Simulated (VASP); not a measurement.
# SrMn2As2: structure and properties in VASP

Aim: relax SrMn2As2 with r2SCAN, compute its properties on that cell and hold them against experiment. The steps: relaxing cell and atoms (r2SCAN), second relaxation, single point with fields (r2SCAN), band structure (r2SCAN), total and projected DOS (r2SCAN) and zone-centre phonons (r2SCAN). Left out of this account: 4 further runs (self-consistent run: a volume scan without its fit). The start is a computed cell from the Materials Project.

Main program and level: VASP 6.6.1; r2SCAN, spin-polarised from a ferromagnetic start; plane waves and PAW (Sr_sv, Mn_pv, As).

**Measured values to reproduce.**

For SrMn2As2, trigonal, corrugated honeycomb Mn layers (Sn-flux-grown single crystal, 5 K), “Collinear antiferromagnetism in trigonal SrMn2As2 revealed by single-crystal neutron diffraction” (2016, arxiv:1605.02004) gives, by single-crystal neutron diffraction: lattice constant a (a = b) 4.29 ± 0.01 Å [from a triple-axis spectrometer, limited precision (0.01 Å)]; lattice constant c 7.24 ± 0.01 Å [from a triple-axis spectrometer, limited precision (0.01 Å)]; moment of Mn (ordered moment per Mn, in the ab plane) 3.6 ± 0.2 μB [depends on averaging over magnetic domains with moments taken along high-symmetry …].

This is a report of a sequence of runs, with most program output left out.

## 1. The structure

Before any relaxation, the start is as follows. Symmetry: P-3m1, No. 164, trigonal system. The conventional cell has a = 4.076 Å, b = 4.076 Å, c = 7.351 Å, α = 90.00°, β = 90.00°, γ = 120.00°. Nearest to Sr lie 6 As at 3.14 Å. Nearest to Mn lie 4 As at 2.43 to 2.48 Å. As has 4 Mn at 2.43 to 2.48 Å and 3 Sr at 3.14 Å nearest. Farther neighbours are not listed.

As a file:

```cif
data_structure
_symmetry_space_group_name_H-M 'P-3m1'
_symmetry_Int_Tables_number 164
_cell_length_a 4.0763
_cell_length_b 4.0763
_cell_length_c 7.3515
_cell_angle_alpha 90.000
_cell_angle_beta 90.000
_cell_angle_gamma 120.000
_cell_volume 105.79
loop_
_atom_site_label
_atom_site_type_symbol
_atom_site_symmetry_multiplicity
_atom_site_Wyckoff_symbol
_atom_site_fract_x
_atom_site_fract_y
_atom_site_fract_z
_atom_site_occupancy
Sr1 Sr 1 a 0.00000 0.00000 0.00000 1
Mn1 Mn 2 d 0.66667 0.33333 0.38768 1
As1 As 2 d 0.66667 0.33333 0.71796 1
```

## 2. Relaxing cell and atoms (r2SCAN)

Properties are meant for the cell that this level of theory prefers, so cell and atoms are relaxed first (ISIF = 3) until forces and stress are small; EDIFFG sets the threshold. r2SCAN adds the kinetic-energy density, costs more than a GGA and is run with LASPH.

The input, INCAR:

```
SYSTEM = SrMn2As2
PREC = Accurate
ENCUT = 400
EDIFF = 1E-06
NELM = 100
ISMEAR = 1
SIGMA = 0.2
LREAL = .FALSE.
ALGO = Normal
METAGGA = R2SCAN
LASPH = .TRUE.
NBANDS = 31
ISPIN = 2
MAGMOM = 0 4 4 0 0
LMAXMIX = 4
LORBIT = 11
LWAVE = .FALSE.
LCHARG = .FALSE.
KPAR = 4
IBRION = 2
NSW = 60
ISIF = 3
EDIFFG = -0.01
```

The input, POSCAR:

```
SrMn2As2
1.0
    4.0763099881      0.0000000000      0.0000000000
   -2.0381549941      3.5301880034      0.0000000000
    0.0000000000      0.0000000000      7.3514670000
Sr Mn As
1 2 2
Direct
    0.0000000000      0.0000000000      0.0000000000
    0.6666666700      0.3333333300      0.3876830000
    0.3333333300      0.6666666700      0.6123170000
    0.6666666700      0.3333333300      0.7179570000
    0.3333333300      0.6666666700      0.2820430000
```

The input, KPOINTS:

```
Automatic mesh
0
Gamma
8 8 4
0 0 0
```

Potentials, in the order of the species: Sr_sv, Mn_pv and As (PBE family, release 64).

Started as:

```console
> mpirun -np 4 vasp_std
```

The job ended after 44 min (4 MPI ranks of AMD EPYC 7R43, shared host; peak memory 1.2 GiB).

The magnetic state follows from one typed start and may not be the lowest. Experiment finds antiferromagnetic order in this phase (below 118 K, arxiv:1605.02004), so this ferromagnetic run describes another state. The k-mesh is coarse for a metal. The PAW data sets were made with PBE, which is usual practice but a small mismatch for other functionals. After so large a change of volume the plane waves of the start cell no longer fit, so the final stress carries a basis-set error. The run keeps the 12 symmetry operations of its start, so it cannot find a distortion of lower symmetry.

The steps of the relaxation:

```
step  energy less that of the first step (eV)  largest force (eV/Å)  pressure (GPa)  volume (Å³)
   1                                   0.0000                1.3865            8.75       105.79
   2                                  -0.4815                0.2030           -1.50       124.49
   3                                  -0.4935                0.2860           -0.31       121.63
   4                                  -0.5550                0.2544           -0.48       122.01
   5                                  -0.5814                0.2777           -0.63       122.35
   6                                  -0.5819                0.2829           -0.64       122.39
   7                                  -0.5966                0.1277            0.06       120.40
   8                                  -0.5978                0.1001            0.26       119.80
   9                                  -0.5979                0.0920            0.33       119.61
  10                                  -0.5992                0.0472           -0.10       120.42
  11                                  -0.5993                0.0399           -0.04       120.30
  12                                  -0.5993                0.0417           -0.06       120.35
  13                                  -0.5997                0.0286           -0.03       120.28
  14                                  -0.5999                0.0193            0.00       120.23
  15                                  -0.6001                0.0017            0.07       120.14
  16                                  -0.6001                0.0034            0.07       120.15
  17                                  -0.6001                0.0114            0.03       120.19
  18                                  -0.6001                0.0050            0.05       120.16
  19                                  -0.6001                0.0043            0.05       120.16
  20                                  -0.6001                0.0005           -0.04       120.39
```

```
conventional cell, symmetrised  before  after   change
                         a (Å)   4.076  4.346   +6.6 %
                         b (Å)   4.076  4.346   +6.6 %
                         c (Å)   7.351  7.360   +0.1 %
              volume (Å³/atom)   21.16  24.08  +13.8 %
```

The atoms that moved most (Å, as changes of fractional coordinates times the final cell):

```
atom     dx     dy      dz  length
 Mn2  0.000  0.000  -0.112   0.112
 Mn3  0.000  0.000   0.112   0.112
 As4  0.000  0.000   0.111   0.111
 As5  0.000  0.000  -0.111   0.111
```

Final coordinates:

```cif
data_structure
_symmetry_space_group_name_H-M 'P 1'
_symmetry_Int_Tables_number 1
_cell_length_a 4.3459
_cell_length_b 4.3459
_cell_length_c 7.3604
_cell_angle_alpha 90.000
_cell_angle_beta 90.000
_cell_angle_gamma 120.000
_cell_volume 120.39
loop_
_atom_site_label
_atom_site_type_symbol
_atom_site_fract_x
_atom_site_fract_y
_atom_site_fract_z
_atom_site_occupancy
Sr1 Sr 0.00000 0.00000 0.00000 1
Mn2 Mn 0.66667 0.33333 0.37244 1
Mn3 Mn 0.33333 0.66667 0.62756 1
As4 As 0.66667 0.33333 0.73300 1
As5 As 0.33333 0.66667 0.26700 1
```

Numbers from this step:

```yaml
electrons: 46
bands: 31
irreducible_k_points: 35
symmetry_operations: 12
free_energy_toten: -78.1805 eV
energy_at_zero_smearing: -78.1804 eV
fermi_energy: 4.478 eV
pressure: -0.03748 GPa
moment_of_the_cell_from_the_last_line_of_the_log: 9.853 μB
metallic: yes
scf_cycles_over_all_ionic_steps: 212
```

Spin moment in the PAW sphere by atom:

```
atom  spin moment in the PAW sphere (μB)
 Sr1                                0.05
 Mn2                                4.38
 Mn3                                4.38
 As4                                0.02
 As5                                0.02
```

It ends with a largest force of 0.001 eV/Å and a pressure of -0.04 GPa.

## 3. Second relaxation

The basis stayed that of the start cell while the cell moved. A rerun from the cell reached resets it; the error of the finite cutoff stays. The mesh changes with the cell too.

INCAR is that of step 2.

The input, POSCAR:

```
SrMn2As2
1.0
    4.3459238143      0.0000000000      0.0000000000
   -2.1729619072      3.7636804261      0.0000000000
    0.0000000000      0.0000000000      7.3603899605
Sr Mn As
1 2 2
Direct
    0.0000000000      0.0000000000      0.0000000000
    0.6666666700      0.3333333300      0.3724438206
    0.3333333300      0.6666666700      0.6275561794
    0.6666666700      0.3333333300      0.7329967095
    0.3333333300      0.6666666700      0.2670032905
```

The input, KPOINTS:

```
Automatic mesh
0
Gamma
7 7 4
0 0 0
```

Started as:

```console
> mpirun -np 4 vasp_std
```

Elapsed: 4.9 min, on 4 MPI ranks; peak memory 1.1 GiB; 19 min of CPU time.

Little changed from the start: no atom moved by 0.005 Å and no cell edge by 0.1 %.

This step gave:

| Quantity | Value |
| --- | --- |
| irreducible k-points | 28 |
| free energy (TOTEN) | -78.2089 eV |
| energy at zero smearing | -78.2090 eV |
| Fermi energy | 4.489 eV |
| pressure | 0.01600 GPa |
| SCF cycles over all ionic steps | 29 |

It ends with a largest force of 0.003 eV/Å and a pressure of 0.02 GPa.

## 4. Single point with fields (r2SCAN)

A single point on the relaxed cell gives a clean self-consistent state, with density, ELF and potential written out.

INCAR, as its differences from that of step 3:

```diff
@@ -17,7 +17,5 @@
 LWAVE = .FALSE.
-LCHARG = .FALSE.
-KPAR = 4
-IBRION = 2
-NSW = 60
-ISIF = 3
-EDIFFG = -0.01
+LCHARG = .TRUE.
+ISIF = 2
+LELF = .TRUE.
+LVHAR = .TRUE.
```

The input, POSCAR:

```
SrMn2As2
1.0
    4.3423698347      0.0000000000      0.0000000000
   -2.1711849174      3.7606025895      0.0000000000
    0.0000000000      0.0000000000      7.3576769083
Sr Mn As
1 2 2
Direct
    0.0000000000      0.0000000000      0.0000000000
    0.6666666700      0.3333333300      0.3724332354
    0.3333333300      0.6666666700      0.6275667646
    0.6666666700      0.3333333300      0.7329995248
    0.3333333300      0.6666666700      0.2670004752
```

KPOINTS is that of step 3.

Started as:

```console
> mpirun -np 4 vasp_std
```

Wall time 3.8 min (4 MPI ranks); peak memory 0.61 GiB; 15 min of CPU time.

With spin, VASP writes an ELF for each channel.

This step gave:

```
SCF cycles              : 20
bands                   : 32
free energy (TOTEN)     : -78.2083 eV
energy at zero smearing : -78.2084 eV
pressure                : 0.01588 GPa
```

Valence electrons inside each PAW sphere by angular momentum. Sphere charges, by row:

```
atom  s (e)  p (e)  d (e)  tot (e)
 Sr1   2.01  5.861  0.207    8.078
 Mn2  0.288  6.209  4.854    11.35
 Mn3  0.288  6.209  4.854    11.35
 As4  1.193  1.682  0.019    2.894
 As5  1.193  1.682  0.019    2.894
```

Spin density in the ac plane at fractional y = 0.333, with atoms of Mn and As within 0.2 Å of it.

Ten even steps from '_' (0.0 e/Å³) to '@' (6.0 e/Å³), each cell a mean:
```
____________________________
____________________________
____________________________
____________________________
____________________________
____________________________
____________________________
____________________________
____________________________
____________________________
____________________________
____________________________
________________..--::______
______________..++@@**::____
______________..++@@##::____
________________::==--..____
__________________..________
____________________________
____________________________
____________________________
____________________________
____________________________
____________________________
```
Columns run along a (4.3 Å), rows up along c (7.4 Å). Atoms in or near the plane, at fractional coordinates: Mn at (0.67, 0.37), As at (0.67, 0.73).

Valence density in the ac plane at fractional y = 0.333, with atoms of Mn and As within 0.2 Å of it. It is the smooth field of the valence electrons, not physical close to the nuclei.

Ten steps, logarithmic in the rise over the least value, from '_' (0 e/Å³) to '@' (15 e/Å³), each cell a mean:
```
::::::::::::::::::::::::::::
::::::::::::::::::::::::::::
::::::::::::::----------::::
::::::::::::--------------::
::::::::::::----------------
::::::::::------::__::------
::::::::::--------..::------
::::::::::::----------------
::::::::::::--------------::
::::::::::::::----------::::
::::::::::::::::------::::::
::::::::::::::----====--::::
::::::::::::::==**####++--::
::::::::::::--**%%@@@@##--::
::::::::::::--**%%@@@@##==::
::::::::::::--++##%%##++--::
::::::::::::::--==++==--::::
::::::::::::::::::::::::::::
::::::::::::::::::::::::::::
::::::::::::::::::::::::::::
::::::::::::::::::::::::::::
::::::::::::::::::::::::::::
::::::::::::::::::::::::::::
```
Columns run along a (4.3 Å), rows up along c (7.4 Å). Atoms in or near the plane, at fractional coordinates: Mn at (0.67, 0.37), As at (0.67, 0.73).

ELF of up spins in the ac plane at fractional y = 0.333, with atoms of Mn and As within 0.2 Å of it. It is the smooth field of the valence electrons, not physical close to the nuclei.

Ten even steps from '0' (0.01) to '9' (0.86), each cell a mean:
```
01110014666420
00000147898752
10001379999985
31013689999997
52124799888998
53224799646898
42223798756898
32223589878986
22222468899875
22222346676653
11111222222222
11111112222211
22222223323322
33443223101322
45554223100222
56775323222322
67776422333223
67777532222224
56665432232234
33333222222222
11111011111100
01110000000000
01210001222100
```
Columns run along a (4.3 Å), rows up along c (7.4 Å). Atoms in or near the plane, at fractional coordinates: Mn at (0.67, 0.37), As at (0.67, 0.73).

In this run the pressure is 0.02 GPa, small enough to go on.

## 5. Band structure (r2SCAN)

The mesh alone shows little of the dispersion and can miss band extrema, so KPOINTS_OPT adds a path through the symmetry points after the self-consistent cycle.

The input, INCAR:

```
SYSTEM = SrMn2As2
PREC = Accurate
ENCUT = 400
EDIFF = 1E-06
NELM = 100
ISMEAR = 1
SIGMA = 0.2
LREAL = .FALSE.
ALGO = Normal
METAGGA = R2SCAN
LASPH = .TRUE.
NBANDS = 40
ISPIN = 2
MAGMOM = 0.05 4.378 4.378 0.024 0.024
LMAXMIX = 4
LORBIT = 11
LWAVE = .FALSE.
LCHARG = .FALSE.
KPAR = 4
```

POSCAR is that of step 4.

KPOINTS is that of step 4.

The input, KPOINTS_OPT:

```
Line mode
16
Line-mode
Reciprocal
  0.00000000   0.00000000   0.00000000 GAMMA
  0.50000000   0.00000000   0.00000000 M

  0.50000000   0.00000000   0.00000000 M
  0.33333333   0.33333333   0.00000000 K

  0.33333333   0.33333333   0.00000000 K
  0.00000000   0.00000000   0.00000000 GAMMA

  0.00000000   0.00000000   0.00000000 GAMMA
  0.00000000   0.00000000   0.50000000 A

  0.00000000   0.00000000   0.50000000 A
  0.50000000   0.00000000   0.50000000 L

  0.50000000   0.00000000   0.50000000 L
  0.33333333   0.33333333   0.50000000 H

  0.33333333   0.33333333   0.50000000 H
  0.00000000   0.00000000   0.50000000 A

  0.50000000   0.00000000   0.50000000 L
  0.50000000   0.00000000   0.00000000 M

  0.33333333   0.33333333   0.00000000 K
  0.33333333   0.33333333   0.50000000 H
```

Started as:

```console
> mpirun -np 4 vasp_std
```

Elapsed: 10 min, on 4 MPI ranks; peak memory 1.5 GiB.

Spin-orbit coupling is off here; it would split degenerate levels.

Numbers from this step:

```yaml
scf_cycles: 19
bands: 40
pressure: 0.01473 GPa
```

Spin up. The electronic bands at the labelled points (eV, zero at the Fermi level; # counts the bands kept):

```
          point    #13    #14    #15    #16   #17   #18   #19   #20
              Γ  -0.84   0.21   0.41   0.41  0.91  1.60  2.31  3.09
0.47 of the way  -1.81  -1.40  -0.59  -0.39  1.97  2.18  3.69  3.93
              M  -2.66  -2.21  -1.96  -0.96  1.49  3.07  3.59  4.83
0.47 of the way  -2.96  -2.52  -1.90  -1.15  2.37  3.30  3.63  4.37
              K  -3.49  -2.07  -2.07  -1.39  3.30  3.71  3.71  3.90
0.47 of the way  -2.37  -2.06  -1.27  -0.50  2.34  2.88  3.32  4.07
              Γ  -0.84   0.21   0.41   0.41  0.91  1.60  2.31  3.09
0.53 of the way  -0.69  -0.69   0.11   0.11  1.51  1.80  2.81  3.16
              A  -0.36  -0.36  -0.33  -0.33  1.49  1.93  3.12  3.12
0.47 of the way  -1.67  -1.40  -1.01  -0.41  1.98  2.88  3.16  3.23
              L  -2.57  -2.43  -0.78  -0.64  1.40  2.15  2.70  3.61
0.53 of the way  -3.08  -2.25  -1.38  -1.08  1.93  2.72  3.64  3.83
              H  -3.58  -1.85  -1.63  -1.63  2.51  2.51  4.28  4.75
0.53 of the way  -1.83  -1.66  -1.01  -0.80  2.46  2.78  3.28  3.38
              A  -0.36  -0.36  -0.33  -0.33  1.49  1.93  3.12  3.12
      jump to L  -2.57  -2.43  -0.78  -0.64  1.40  2.15  2.70  3.61
0.53 of the way  -2.64  -2.32  -1.44  -0.81  1.50  2.58  3.37  3.95
              M  -2.66  -2.21  -1.96  -0.96  1.49  3.07  3.59  4.83
      jump to K  -3.49  -2.07  -2.07  -1.39  3.30  3.71  3.71  3.90
0.47 of the way  -3.54  -1.87  -1.87  -1.60  2.99  2.99  3.67  4.61
              H  -3.58  -1.85  -1.63  -1.63  2.51  2.51  4.28  4.75
```

Of the projections kept (Sr, Mn, As), the largest for each band there; the rest of the weight can lie on other orbitals:

```
point      #13      #14      #15      #16      #17      #18      #19      #20
    Γ  Mn 0.49  As 0.62  As 0.61  As 0.61  As 0.60  Mn 0.66  Sr 0.66  Sr 0.66
    M  Mn 0.67  As 0.54  Mn 0.46  Mn 0.48  Mn 0.50  As 0.47  Mn 0.44  Sr 0.47
    K  Mn 0.89  Mn 0.52  Mn 0.52  Mn 0.62  Mn 0.42  Sr 0.40  Sr 0.40  Sr 0.54
    Γ  Mn 0.49  As 0.62  As 0.61  As 0.61  As 0.60  Mn 0.66  Sr 0.66  Sr 0.66
    A  As 0.48  As 0.48  As 0.51  As 0.51  Mn 0.53  As 0.48  Sr 0.69  Sr 0.69
    L  Mn 0.51  As 0.49  As 0.54  As 0.51  Sr 0.55  Mn 0.64  Mn 0.41  Mn 0.72
```

Spin down. Electronic bands along the path, in eV, zero at the Fermi level; # counts the bands kept:

```
          point     #3     #4     #5     #6     #7    #8    #9   #10
              Γ  -2.53  -2.27  -2.27  -2.15   0.58  0.58  1.19  1.75
0.47 of the way  -3.14  -2.51  -2.34  -2.32   0.40  0.58  0.81  1.49
              M  -2.87  -2.82  -2.49  -2.43  -0.17  0.61  0.78  1.14
0.47 of the way  -3.17  -2.83  -2.59  -2.59   0.01  0.49  0.84  1.06
              K  -3.91  -2.87  -2.62  -2.62   0.06  0.55  0.89  0.89
0.47 of the way  -3.56  -2.65  -2.60  -2.29   0.40  0.52  0.63  1.34
              Γ  -2.53  -2.27  -2.27  -2.15   0.58  0.58  1.19  1.75
0.53 of the way  -2.55  -2.55  -2.25  -2.25   0.69  0.69  1.30  1.57
              A  -2.56  -2.56  -2.24  -2.24   0.82  0.82  1.40  1.40
0.47 of the way  -2.67  -2.57  -2.56  -2.28   0.52  0.61  0.73  1.45
              L  -2.75  -2.64  -2.43  -2.25   0.32  0.45  0.54  0.93
0.53 of the way  -3.08  -2.97  -2.53  -2.41   0.23  0.57  0.61  0.79
              H  -3.45  -3.44  -2.49  -2.49   0.17  0.64  0.70  0.70
0.53 of the way  -2.66  -2.65  -2.52  -2.42   0.52  0.55  0.61  1.42
              A  -2.56  -2.56  -2.24  -2.24   0.82  0.82  1.40  1.40
      jump to L  -2.75  -2.64  -2.43  -2.25   0.32  0.45  0.54  0.93
0.53 of the way  -2.80  -2.63  -2.58  -2.32  -0.03  0.57  0.68  0.97
              M  -2.87  -2.82  -2.49  -2.43  -0.17  0.61  0.78  1.14
      jump to K  -3.91  -2.87  -2.62  -2.62   0.06  0.55  0.89  0.89
0.47 of the way  -3.79  -3.03  -2.56  -2.56   0.11  0.59  0.80  0.80
              H  -3.45  -3.44  -2.49  -2.49   0.17  0.64  0.70  0.70
```

Of the projections kept (Sr, Mn, As), the largest for each band there; the rest of the weight can lie on other orbitals:

```
point       #3       #4       #5       #6       #7       #8       #9      #10
    Γ  As 0.59  As 0.51  As 0.51  As 0.55  Mn 0.93  Mn 0.93  Mn 0.87  Mn 0.98
    M  As 0.61  As 0.73  As 0.61  As 0.72  Mn 0.79  Mn 0.98  Mn 0.90  Mn 0.93
    K  As 0.75  As 0.65  As 0.68  As 0.68  Mn 0.95  Mn 0.96  Mn 0.92  Mn 0.92
    Γ  As 0.59  As 0.51  As 0.51  As 0.55  Mn 0.93  Mn 0.93  Mn 0.87  Mn 0.98
    A  As 0.53  As 0.53  As 0.57  As 0.57  Mn 0.97  Mn 0.97  Mn 0.88  Mn 0.88
    L  As 0.72  As 0.71  As 0.59  As 0.62  Mn 0.92  Mn 0.74  Mn 0.97  Mn 0.96
```

There is no gap at this level.

(Part 1 of 2 ends here.)

[Lines on the potential files, build, host, timing and source positions are cut from VASP's logs without a mark.]

[Logs are printed without paths, hosts, clocks, repeated set-up lines and the standing remarks that a program may print on its own settings, such as how far it seeks lower states.]

[Hosts, paths, dates, database ids (printed as entryN), source tags and the programs' standing remarks are cut or masked in the printed files.]

[A measured line is paired with the nearest computed mode of its activity, which favours agreement.]

[In band tables of VASP the shares of atoms and orbitals are scaled to a sum of 1 inside the atoms' spheres.]
